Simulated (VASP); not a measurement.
# Ca3BiP (Pm-3m) in VASP: further runs, part 3 of 3

VASP 6.6.1.

### Step 5. Single point, PBEsol

This run uses another cell than the first one, of 31.80 Å³/atom.

INCAR reads:

```
SYSTEM = Ca3BiP
PREC     = Accurate       ! precision mode
ENCUT    = 520            ! plane-wave cutoff, eV
EDIFF    = 1E-6           ! SCF threshold, eV
ISMEAR   = -1             ! smearing method
SIGMA    = 0.15           ! smearing width, eV
LREAL    = .FALSE.        ! projectors in reciprocal space
LASPH    = .TRUE.         ! aspherical terms in the spheres
NELM     = 80             ! most SCF steps
ALGO     = Normal         ! electronic algorithm
ISIF     = 2              ! what is computed and relaxed
LWAVE    = .FALSE.        ! write WAVECAR
LCHARG   = .FALSE.        ! write CHGCAR
GGA      = PS             ! functional
NBANDS   = 33             ! bands
```

KPOINTS reads:

```
regular mesh
0
G
  4 4 4
  0 0 0
```

POSCAR reads:

```
Ca3BiP
1.0
    5.4174700000      0.0000000000      0.0000000000
    0.0000000000      5.4174700000      0.0000000000
    0.0000000000      0.0000000000      5.4174700000
Ca Bi P
3 1 1
Direct
    0.0000000000      0.5000000000      0.5000000000
    0.5000000000      0.0000000000      0.5000000000
    0.5000000000      0.5000000000      0.0000000000
    0.0000000000      0.0000000000      0.0000000000
    0.5000000000      0.5000000000      0.5000000000
```

Potentials or basis: VASP PAW PBE potentials, release 64 (Ca_sv, Bi_d, P).

Started as:

```
$ cat potpaw_PBE.64/Ca_sv/POTCAR potpaw_PBE.64/Bi_d/POTCAR potpaw_PBE.64/P/POTCAR > POTCAR
$ mpirun -np 1 vasp_std > vasp.out
```

OUTCAR:

```text
SYSTEM = Ca3BiP
   PREC = Accurate
   ENCUT = 520
   EDIFF = 1E-6
   ISMEAR = -1
   LREAL = .FALSE.
   LASPH = .TRUE.
   NELM = 80
   ISIF = 2
   GGA = PS

 ion  position               nearest neighbor table
   1  0.000  0.500  0.500-   5 2.71   5 2.71
   2  0.500  0.000  0.500-   5 2.71   5 2.71
   3  0.500  0.500  0.000-   5 2.71   5 2.71
   4  0.000  0.000  0.000-
   5  0.500  0.500  0.500-   1 2.71   2 2.71   3 2.71   3 2.71   2 2.71   1 2.71

  LATTYP: Found a simple cubic cell.
 ALAT       =     5.4174700000

  Lattice vectors:

 A1 = (   5.4174700000,   0.0000000000,   0.0000000000)
 A2 = (   0.0000000000,   5.4174700000,   0.0000000000)
 A3 = (   0.0000000000,   0.0000000000,   5.4174700000)

Analysis of symmetry for initial positions (statically):
=====================================================================
 Subroutine PRICEL returns:
 Original cell was already a primitive cell.

 Routine SETGRP: Setting up the symmetry group for a
 simple cubic supercell.

 Subroutine GETGRP returns: Found 48 space group operations
 (whereof 48 operations were pure point group operations)
 out of a pool of 48 trial point group operations.

The static configuration has the point symmetry O_h .

Analysis of symmetry for dynamics (positions and initial velocities):
=====================================================================
 Subroutine PRICEL returns:
 Original cell was already a primitive cell.

 Routine SETGRP: Setting up the symmetry group for a
 simple cubic supercell.

 Subroutine GETGRP returns: Found 48 space group operations
[... 104 lines left out ...]
   PSTRESS=    0.0 pullay stress
   NELECT =      50.0000    total number of electrons
   NUPDOWN=      -1.0000    fix difference up-down
   EMIN   =  10.00;   EMAX   =-10.00  energy-range for DOS
   EFERMI =   0.00;   METHOD = LEGACY
   ISMEAR =    -1;   SIGMA  =   0.15  broadening in eV -4-tet -1-fermi 0-gaus
   EFERMI_NEDOS =   21; number of points for ismear=-14 and -15
   IALGO  =     38    algorithm
   IMIX   =      4    mixing-type and parameters
     AMIX     =   0.40;   BMIX     =  1.00
     AMIX_MAG =   1.60;   BMIX_MAG =  1.00
  volume/ion in A,a.u.               =      31.80       214.59
  Fermi-wavevector in a.u.,A,eV,Ry     =   1.113273  2.103781 16.862743  1.239377
  Thomas-Fermi vector in A             =   2.249856
   LORBIT       =      0    0 simple, 1 ext, 2 COOP (PROOUT), +10 PAW based schemes
   GGA     = PS    functional components
   LHFCALC =     F    Hartree Fock is set to
   AEXX    =    0.0000 exact exchange contribution
   IVDW    =     0    specifies the selected vdW correction
   LEPSILON=     F    determine dielectric tensor
   LRPA    =     F    only Hartree local field effects (RPA)
 non-spin polarized calculation
  energy-cutoff  :      520.00
  volume of cell :      159.00
 maximum number of plane-waves:      4337
   NGX = 21   NGY = 21   NGZ = 21

 number of electron      50.0000007 magnetization

 Free energy of the ion-electron system (eV)
  ---------------------------------------------------
  ext. energy  EPLUGINS =         0.00000000
  ---------------------------------------------------
  free energy    TOTEN  =       -21.37102336 eV

  energy without entropy =      -21.34725334  energy(sigma->0) =      -21.35913835

 E-fermi :   3.6352     XC(G=0):  -8.7755

 val. band max:        3.5346854929   @ k =   0.0000   0.0000   0.0000
 cond. band min:       4.0390947602   @ k =   0.0000   0.0000   0.0000
 fundamental gap:      0.5044092673
 Fermi energy:         3.6352361120

 k-point     1 :       0.0000    0.0000    0.0000
  band No.  band energies     occupation
      1     -37.5815      2.00000
      2     -37.5606      2.00000
      3     -37.5606      2.00000
      4     -18.7567      2.00000
      5     -18.7567      2.00000
      6     -18.7567      2.00000
[... 349 lines left out ...]
     32       6.2637      0.00000
     33       7.3414      0.00000

------------------------ aborting loop because EDIFF is reached ----------------------------------------

  FORCE on cell =-STRESS in cart. coord.  units (eV):
  Direction    XX          YY          ZZ          XY          YZ          ZX
  --------------------------------------------------------------------------------------
  -------------------------------------------------------------------------------------
  Total       -1.2234925     -1.2234925     -1.2234925     -0.0000000     -0.0000000     -0.0000000
  in kB      -12.3288436    -12.3288436    -12.3288436     -0.0000000     -0.0000000     -0.0000000
  external PRESSURE =     -12.3288436 kB  Pullay stress =       0.0000000 kB

 VOLUME and BASIS-vectors are now :
 -----------------------------------------------------------------------------
  energy-cutoff  :      520.00
  volume of cell :      159.00
      direct lattice vectors                 reciprocal lattice vectors
     5.417470000  0.000000000  0.000000000     0.184588009  0.000000000  0.000000000
     0.000000000  5.417470000  0.000000000     0.000000000  0.184588009  0.000000000
     0.000000000  0.000000000  5.417470000     0.000000000  0.000000000  0.184588009

 POSITION                                       TOTAL-FORCE (eV/Angst)
 -----------------------------------------------------------------------------------
      0.00000      2.70873      2.70873         0.000000      0.000000      0.000000
      2.70873      0.00000      2.70873         0.000000      0.000000      0.000000
      2.70873      2.70873      0.00000         0.000000      0.000000      0.000000
      0.00000      0.00000      0.00000         0.000000      0.000000      0.000000
      2.70873      2.70873      2.70873         0.000000      0.000000      0.000000
 -----------------------------------------------------------------------------------
    total drift:                               -0.000000     -0.000000     -0.000000

  FREE ENERGIE OF THE ION-ELECTRON SYSTEM (eV)
  ---------------------------------------------------
  free  energy   TOTEN  =       -21.3710233637 eV

  energy  without entropy=      -21.3472533417  energy(sigma->0) =      -21.35913835
```

OSZICAR:

```text
N       E                     dE             d eps       ncg     rms          rms(c)
DAV:   1     0.511516215128E+03    0.51152E+03   -0.24442E+04   660   0.148E+03
DAV:   2     0.184938691515E+02   -0.49302E+03   -0.48200E+03   680   0.433E+02
DAV:   3    -0.198007451765E+02   -0.38295E+02   -0.37877E+02  1055   0.121E+02
DAV:   4    -0.226586308204E+02   -0.28579E+01   -0.28430E+01  1039   0.273E+01
DAV:   5    -0.228068691156E+02   -0.14824E+00   -0.14813E+00  1136   0.549E+00    0.744E+00
DAV:   6    -0.215253577534E+02    0.12815E+01   -0.30223E+00   799   0.522E+00    0.432E+00
DAV:   7    -0.213811538278E+02    0.14420E+00   -0.11409E+00   920   0.370E+00    0.177E+00
DAV:   8    -0.213774427262E+02    0.37111E-02   -0.26603E-01   868   0.180E+00    0.355E-01
DAV:   9    -0.213703014203E+02    0.71413E-02   -0.41753E-02   863   0.729E-01    0.267E-01
DAV:  10    -0.213708783258E+02   -0.57691E-03   -0.69572E-03  1006   0.251E-01    0.106E-01
DAV:  11    -0.213710638033E+02   -0.18548E-03   -0.88262E-04   896   0.147E-01    0.594E-02
DAV:  12    -0.213710221326E+02    0.41671E-04   -0.21683E-04   894   0.931E-02    0.321E-02
DAV:  13    -0.213710226781E+02   -0.54552E-06   -0.15244E-05   824   0.213E-02    0.471E-03
DAV:  14    -0.213710233637E+02   -0.68563E-06   -0.26827E-06   652   0.941E-03
   1 F= -.21371023E+02 E0= -.21359138E+02  d E =-.237700E-01
```

Wall time 35 s (1 thread of Intel Xeon Platinum 8488C (Sapphire Rapids), shared host); peak memory 0.25 GiB.

Results:

```yaml
Free_energy: -21.3710 eV
Pressure: -1.2 GPa
Band_gap_on_the_k_mesh: 0.04 eV
```

Levels at points of the mesh, in eV from the valence-band top:
| k point | band 22 | band 23 | band 24 | band 25 | band 26 | band 27 | band 28 | band 29 |
| --- | --- | --- | --- | --- | --- | --- | --- | --- |
| (0.00, 0.00, 0.00) | -1.92 | 0.00 | 0.00 | 0.00 | 0.04 | 0.54 | 0.54 | 0.94 |
| (0.50, 0.00, 0.00) | -1.81 | -1.81 | -1.00 | -1.00 | 1.22 | 1.30 | 1.41 | 2.49 |
| (0.50, 0.50, 0.00) | -1.98 | -1.32 | -1.32 | -0.93 | 1.65 | 1.65 | 1.66 | 1.67 |
| (0.50, 0.50, 0.50) | -3.23 | -1.74 | -1.74 | -1.74 | 1.86 | 1.86 | 1.86 | 2.40 |

Caveat: the smearing spreads over this small gap; the PAW data sets were made with another functional, which shifts forces and pressure a little; spin-orbit coupling is left out, which moves the levels of the heavy elements.

### Step 6. The runs side by side

```tsv
cell	gap on the mesh (eV)	pressure (GPa)
a = 5.269 Å, 5 atoms	0.23	2.2
a = 5.319 Å, 5 atoms	0.16	0.9
a = 5.369 Å, 5 atoms	0.10	-0.2
a = 5.417 Å, 5 atoms	0.04	-1.2
```

Alike in all rows: task single point; level PBEsol; potentials or basis VASP PAW PBE potentials, release 64 (Ca_sv, Bi_d, P); no spin polarisation; k mesh 4 × 4 × 4; cutoff (eV) 520; smearing fermi-dirac 0.15 eV.

Caveats: the PAW data sets were made with another functional, which shifts forces and pressure a little; spin-orbit coupling is left out, which moves the levels of the heavy elements; the smearing spreads over this small gap (at least some runs).

Total energies depend on the potentials used, so only differences within one code and one set of settings carry meaning.

The gap in the log of VASP goes by the Fermi energy; the results here count the filled bands.